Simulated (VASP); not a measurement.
# ZnAu (Pm-3m) in VASP: vibrations by perturbation theory with PBE

Aim: the vibrations by perturbation theory of ZnAu with PBE.

All numbers are computed with VASP 6.6.1; they aren't measurements. Logs are shortened: lines on timing, memory, paths and dates and some standing lists are left out, and cuts for length are marked.

### 1 The cell of the first run

Symmetry: Pm-3m, No. 221, cubic system. Conventional cell: a = 3.238 Å, b = 3.238 Å, c = 3.238 Å, α = 90.00°, β = 90.00°, γ = 90.00°. Zn (site symmetry m-3m) has 8 Au at 2.80 Å and 6 Zn at 3.24 Å within 3.7 Å. Au (site symmetry m-3m) has 8 Zn at 2.80 Å and 6 Au at 3.24 Å within 3.7 Å.

### 2 Vibrations by perturbation theory, PBE (16.98 Å³/atom)

Input file INCAR:

```
PREC = Accurate
ENCUT = 520
EDIFF = 1E-8
ISMEAR = 1
SIGMA = 0.2
LREAL = F
LASPH = T
NELM = 80
ALGO = Fast
ISIF = 2
LWAVE = F
LCHARG = F
GGA = PE
NBANDS = 18
IBRION = 8
NSW = 1
```

Input file KPOINTS:

```
Automatic mesh
0
Gamma
  16 16 16
```

Input file POSCAR:

```
ZnAu
1.0
    3.2384176785      0.0000000000      0.0000000000
    0.0000000000      3.2384176785      0.0000000000
    0.0000000000      0.0000000000      3.2384176785
Zn Au
1 1
Direct
    0.5000000000      0.5000000000      0.5000000000
    0.0000000000      0.0000000000      0.0000000000
```

Potentials or basis: VASP PAW PBE potentials, release 64 (Zn, Au).

Command:

```
$ cat potpaw_PBE.64/Zn/POTCAR potpaw_PBE.64/Au/POTCAR > POTCAR
$ mpirun -np 1 vasp_std > vasp.out
```

OUTCAR:

```text
PREC = Accurate
   ENCUT = 520
   EDIFF = 1E-8
   ISMEAR = 1
   LREAL = F
   LASPH = T
   NELM = 80
   ISIF = 2
   GGA = PE
   IBRION = 8
   NSW = 1

 ion  position               nearest neighbor table
   1  0.500  0.500  0.500-   2 2.80   2 2.80   2 2.80   2 2.80   2 2.80   2 2.80   2 2.80   2 2.80

   2  0.000  0.000  0.000-   1 2.80   1 2.80   1 2.80   1 2.80   1 2.80   1 2.80   1 2.80   1 2.80

  LATTYP: Found a simple cubic cell.
 ALAT       =     3.2384176785

  Lattice vectors:

 A1 = (   3.2384176785,   0.0000000000,   0.0000000000)
 A2 = (   0.0000000000,   3.2384176785,   0.0000000000)
 A3 = (   0.0000000000,   0.0000000000,   3.2384176785)

Analysis of symmetry for initial positions (statically):
=====================================================================
 Subroutine PRICEL returns:
 Original cell was already a primitive cell.

 Routine SETGRP: Setting up the symmetry group for a
 simple cubic supercell.

 Subroutine GETGRP returns: Found 48 space group operations
 (whereof 48 operations were pure point group operations)
 out of a pool of 48 trial point group operations.

The static configuration has the point symmetry O_h .

Analysis of symmetry for dynamics (positions and initial velocities):
=====================================================================
 Subroutine PRICEL returns:
 Original cell was already a primitive cell.

 Routine SETGRP: Setting up the symmetry group for a
 simple cubic supercell.

 Subroutine GETGRP returns: Found 48 space group operations
 (whereof 48 operations were pure point group operations)
 out of a pool of 48 trial point group operations.

The dynamic configuration has the point symmetry O_h .

 Subroutine INISYM returns: Found 48 space group operations
 (whereof 48 operations are pure point group operations),
 and found     1 'primitive' translations

----------------------------------------------------------------------------------------

                                     Primitive cell

  volume of cell :      33.9624

  direct lattice vectors                    reciprocal lattice vectors
     3.238417678  0.000000000  0.000000000     0.308792781  0.000000000  0.000000000
     0.000000000  3.238417678  0.000000000     0.000000000  0.308792781  0.000000000
     0.000000000  0.000000000  3.238417678     0.000000000  0.000000000  0.308792781

  length of vectors
     3.238417678  3.238417678  3.238417678     0.308792781  0.308792781  0.308792781

  position of ions in fractional coordinates (direct lattice)
     0.500000000  0.500000000  0.500000000
     0.000000000  0.000000000  0.000000000

  ion indices of the primitive-cell ions
   primitive index   ion index
                 1           1
                 2           2

----------------------------------------------------------------------------------------

 KPOINTS: Automatic mesh

Automatic generation of k-mesh.
 Grid dimensions read from file:
 generate k-points for:   16   16   16

 Generating k-lattice:

  Cartesian coordinates                     Fractional coordinates (reciprocal lattice)
     0.019299549  0.000000000  0.000000000     0.062500000  0.000000000  0.000000000
     0.000000000  0.019299549  0.000000000     0.000000000  0.062500000  0.000000000
     0.000000000  0.000000000  0.019299549     0.000000000  0.000000000  0.062500000

  Length of vectors
     0.019299549  0.019299549  0.019299549

  Shift w.r.t. Gamma in fractional coordinates (k-lattice)
     0.000000000  0.000000000  0.000000000

 Subroutine IBZKPT returns following result:
 ===========================================
[... 73 lines left out ...]
   GGA     = PE    functional components
   LHFCALC =     F    Hartree Fock is set to
   AEXX    =    0.0000 exact exchange contribution
   IVDW    =     0    specifies the selected vdW correction
   LEPSILON=     F    determine dielectric tensor
   LRPA    =     F    only Hartree local field effects (RPA)
 non-spin polarized calculation
 RMM-DIIS sequential band-by-band and
 Methfessel and Paxton  Order N= 1 SIGMA  =   0.20
  energy-cutoff  :      520.00
  volume of cell :       33.96
 maximum number of plane-waves:       934
   NGX = 13   NGY = 13   NGZ = 13

--------------------------------------- Ionic step        1  -------------------------------------------

 number of electron      23.0000019 magnetization

 Free energy of the ion-electron system (eV)
  ---------------------------------------------------
  ext. energy  EPLUGINS =         0.00000000
  ---------------------------------------------------
  free energy    TOTEN  =        -4.72624246 eV

  energy without entropy =       -4.72643754  energy(sigma->0) =       -4.72630749

 E-fermi :   6.0409     XC(G=0): -11.8938

 val. band max:        5.9842769938   @ k =   0.4375   0.3125   0.2500
 cond. band min:       6.0564845906   @ k =   0.3125   0.1250   0.1250
 fundamental gap:      0.0722075969
 Fermi energy:         6.0409345587

 k-point     1 :       0.0000    0.0000    0.0000
  band No.  band energies     occupation
      1      -3.7621      2.00000
      2      -1.6728      2.00000
      3      -1.6728      2.00000
      4      -1.1600      2.00000
      5      -1.1600      2.00000
      6      -1.1600      2.00000
[... 481 lines left out ...]
      5      -1.1063      2.00000
      6      -0.3481      2.00000
[... 10 lines left out ...]
     17      17.1005      0.00000
     18      19.4885      0.00000

 [... further k-points ...]

------------------------ aborting loop because EDIFF is reached ----------------------------------------

  FORCE on cell =-STRESS in cart. coord.  units (eV):
  Direction    XX          YY          ZZ          XY          YZ          ZX
  --------------------------------------------------------------------------------------
  -------------------------------------------------------------------------------------
  Total       -1.0352021     -1.0352021     -1.0352021     -0.0000000     -0.0000000      0.0000000
  in kB      -48.8356714    -48.8356714    -48.8356714     -0.0000000     -0.0000000      0.0000000
  external PRESSURE =     -48.8356714 kB  Pullay stress =       0.0000000 kB

 VOLUME and BASIS-vectors are now :
 -----------------------------------------------------------------------------
  energy-cutoff  :      520.00
  volume of cell :       33.96
      direct lattice vectors                 reciprocal lattice vectors
     3.238417678  0.000000000  0.000000000     0.308792781  0.000000000  0.000000000
     0.000000000  3.238417678  0.000000000     0.000000000  0.308792781  0.000000000
     0.000000000  0.000000000  3.238417678     0.000000000  0.000000000  0.308792781

 POSITION                                       TOTAL-FORCE (eV/Angst)
 -----------------------------------------------------------------------------------
      1.61921      1.61921      1.61921         0.000000      0.000000      0.000000
      0.00000      0.00000      0.00000         0.000000      0.000000      0.000000
 -----------------------------------------------------------------------------------
    total drift:                                0.000000      0.000000     -0.000000

  FREE ENERGIE OF THE ION-ELECTRON SYSTEM (eV)
  ---------------------------------------------------
  free  energy   TOTEN  =        -4.7262424567 eV

  energy  without entropy=       -4.7264375450  energy(sigma->0) =       -4.72630749

[... ionic steps 2 to 3 ...]

--------------------------------------- Ionic step        4  -------------------------------------------

------------------------ aborting loop because EDIFF is reached ----------------------------------------

[... ionic steps 5 to 6 ...]

--------------------------------------- Ionic step        7  -------------------------------------------

 Free energy of the ion-electron system (eV)
  ---------------------------------------------------
  ---------------------------------------------------
  free energy    TOTEN  =        -0.28481916 eV

  energy without entropy =       -0.28481916

------------------------ aborting loop because EDIFF is reached ----------------------------------------

 INTERNAL STRAIN TENSOR  FOR ION    2  DIRECTION 1   (eV/Angst):
 -----------------------------------------------------------------------------
    -0.01636  0.00000 -0.00000
     0.00000  0.00564 -0.00000
     0.00000 -0.00000  0.00564

 INTERNAL STRAIN TENSOR FOR ION    2 for displacements in x,y,z  (eV/Angst):
          X           Y           Z          XY          YZ          ZX
  --------------------------------------------------------------------------------
  x     0.00000     0.00000     0.00000     0.00000     0.00000     0.00000
  y     0.00000     0.00000     0.00000     0.00000     0.00000     0.00000
  z     0.00000     0.00000     0.00000     0.00000     0.00000     0.00000

 SECOND DERIVATIVES (NOT SYMMETRIZED)
 ------------------------------------
               1X          1Y          1Z          2X          2Y          2Z
  1X    -2.094356    0.000000    0.000000    2.094356   -0.000000   -0.000000
  1Y     0.000000   -2.094356    0.000000   -0.000000    2.094356   -0.000000
  1Z     0.000000   -0.000000   -2.094356   -0.000000    0.000000    2.094356
  2X     2.104866   -0.000000   -0.000000   -2.104866    0.000000    0.000000
  2Y    -0.000000    2.104866   -0.000000    0.000000   -2.104866    0.000000
  2Z    -0.000000   -0.000000    2.104866    0.000000    0.000000   -2.104866

 Eigenvectors and eigenvalues of the dynamical matrix
 ----------------------------------------------------

   1 f  =    3.231037 THz    20.301201 2PiTHz  107.775778 cm-1    13.362487 meV
             X         Y         Z           dx          dy          dz
      1.619209  1.619209  1.619209     0.865921   -0.000000    0.000000
      0.000000  0.000000  0.000000    -0.500180    0.000000    0.000000
[... 21 lines left out ...]
   6 f/i=    0.003503 THz     0.022008 2PiTHz    0.116837 cm-1     0.014486 meV
             X         Y         Z           dx          dy          dz
      1.619209  1.619209  1.619209     0.384901   -0.319423    0.000000
      0.000000  0.000000  0.000000     0.666348   -0.552992    0.000000

--------------------------------------------------------------------------------------------------------

 ELASTIC MODULI CONTR FROM IONIC RELAXATION (kBar)
 Direction    XX          YY          ZZ          XY          YZ          ZX
 --------------------------------------------------------------------------------
 XX           0.0000      0.0000      0.0000      0.0000      0.0000      0.0000
 YY           0.0000      0.0000      0.0000      0.0000      0.0000      0.0000
 ZZ           0.0000      0.0000      0.0000      0.0000      0.0000      0.0000
 XY           0.0000      0.0000      0.0000      0.0000      0.0000      0.0000
 YZ           0.0000      0.0000      0.0000      0.0000      0.0000      0.0000
 ZX           0.0000      0.0000      0.0000      0.0000      0.0000      0.0000
 --------------------------------------------------------------------------------
```

Run time: 5.6 min. Hardware: 1 thread of AMD EPYC 7R13, shared host; peak memory 0.59 GiB.

Results:

```yaml
Highest_phonon_frequency_at_Γ: 108 cm⁻¹
```

Phonon frequencies in cm⁻¹ (negative: imaginary):
```tsv
q point	frequencies
(0.000, 0.000, 0.000)	0 0 0 108 108 108
```

Caveat: the cell stands under pressure or tension, which shifts response properties; spin-orbit coupling is left out, which moves the levels of the heavy elements.
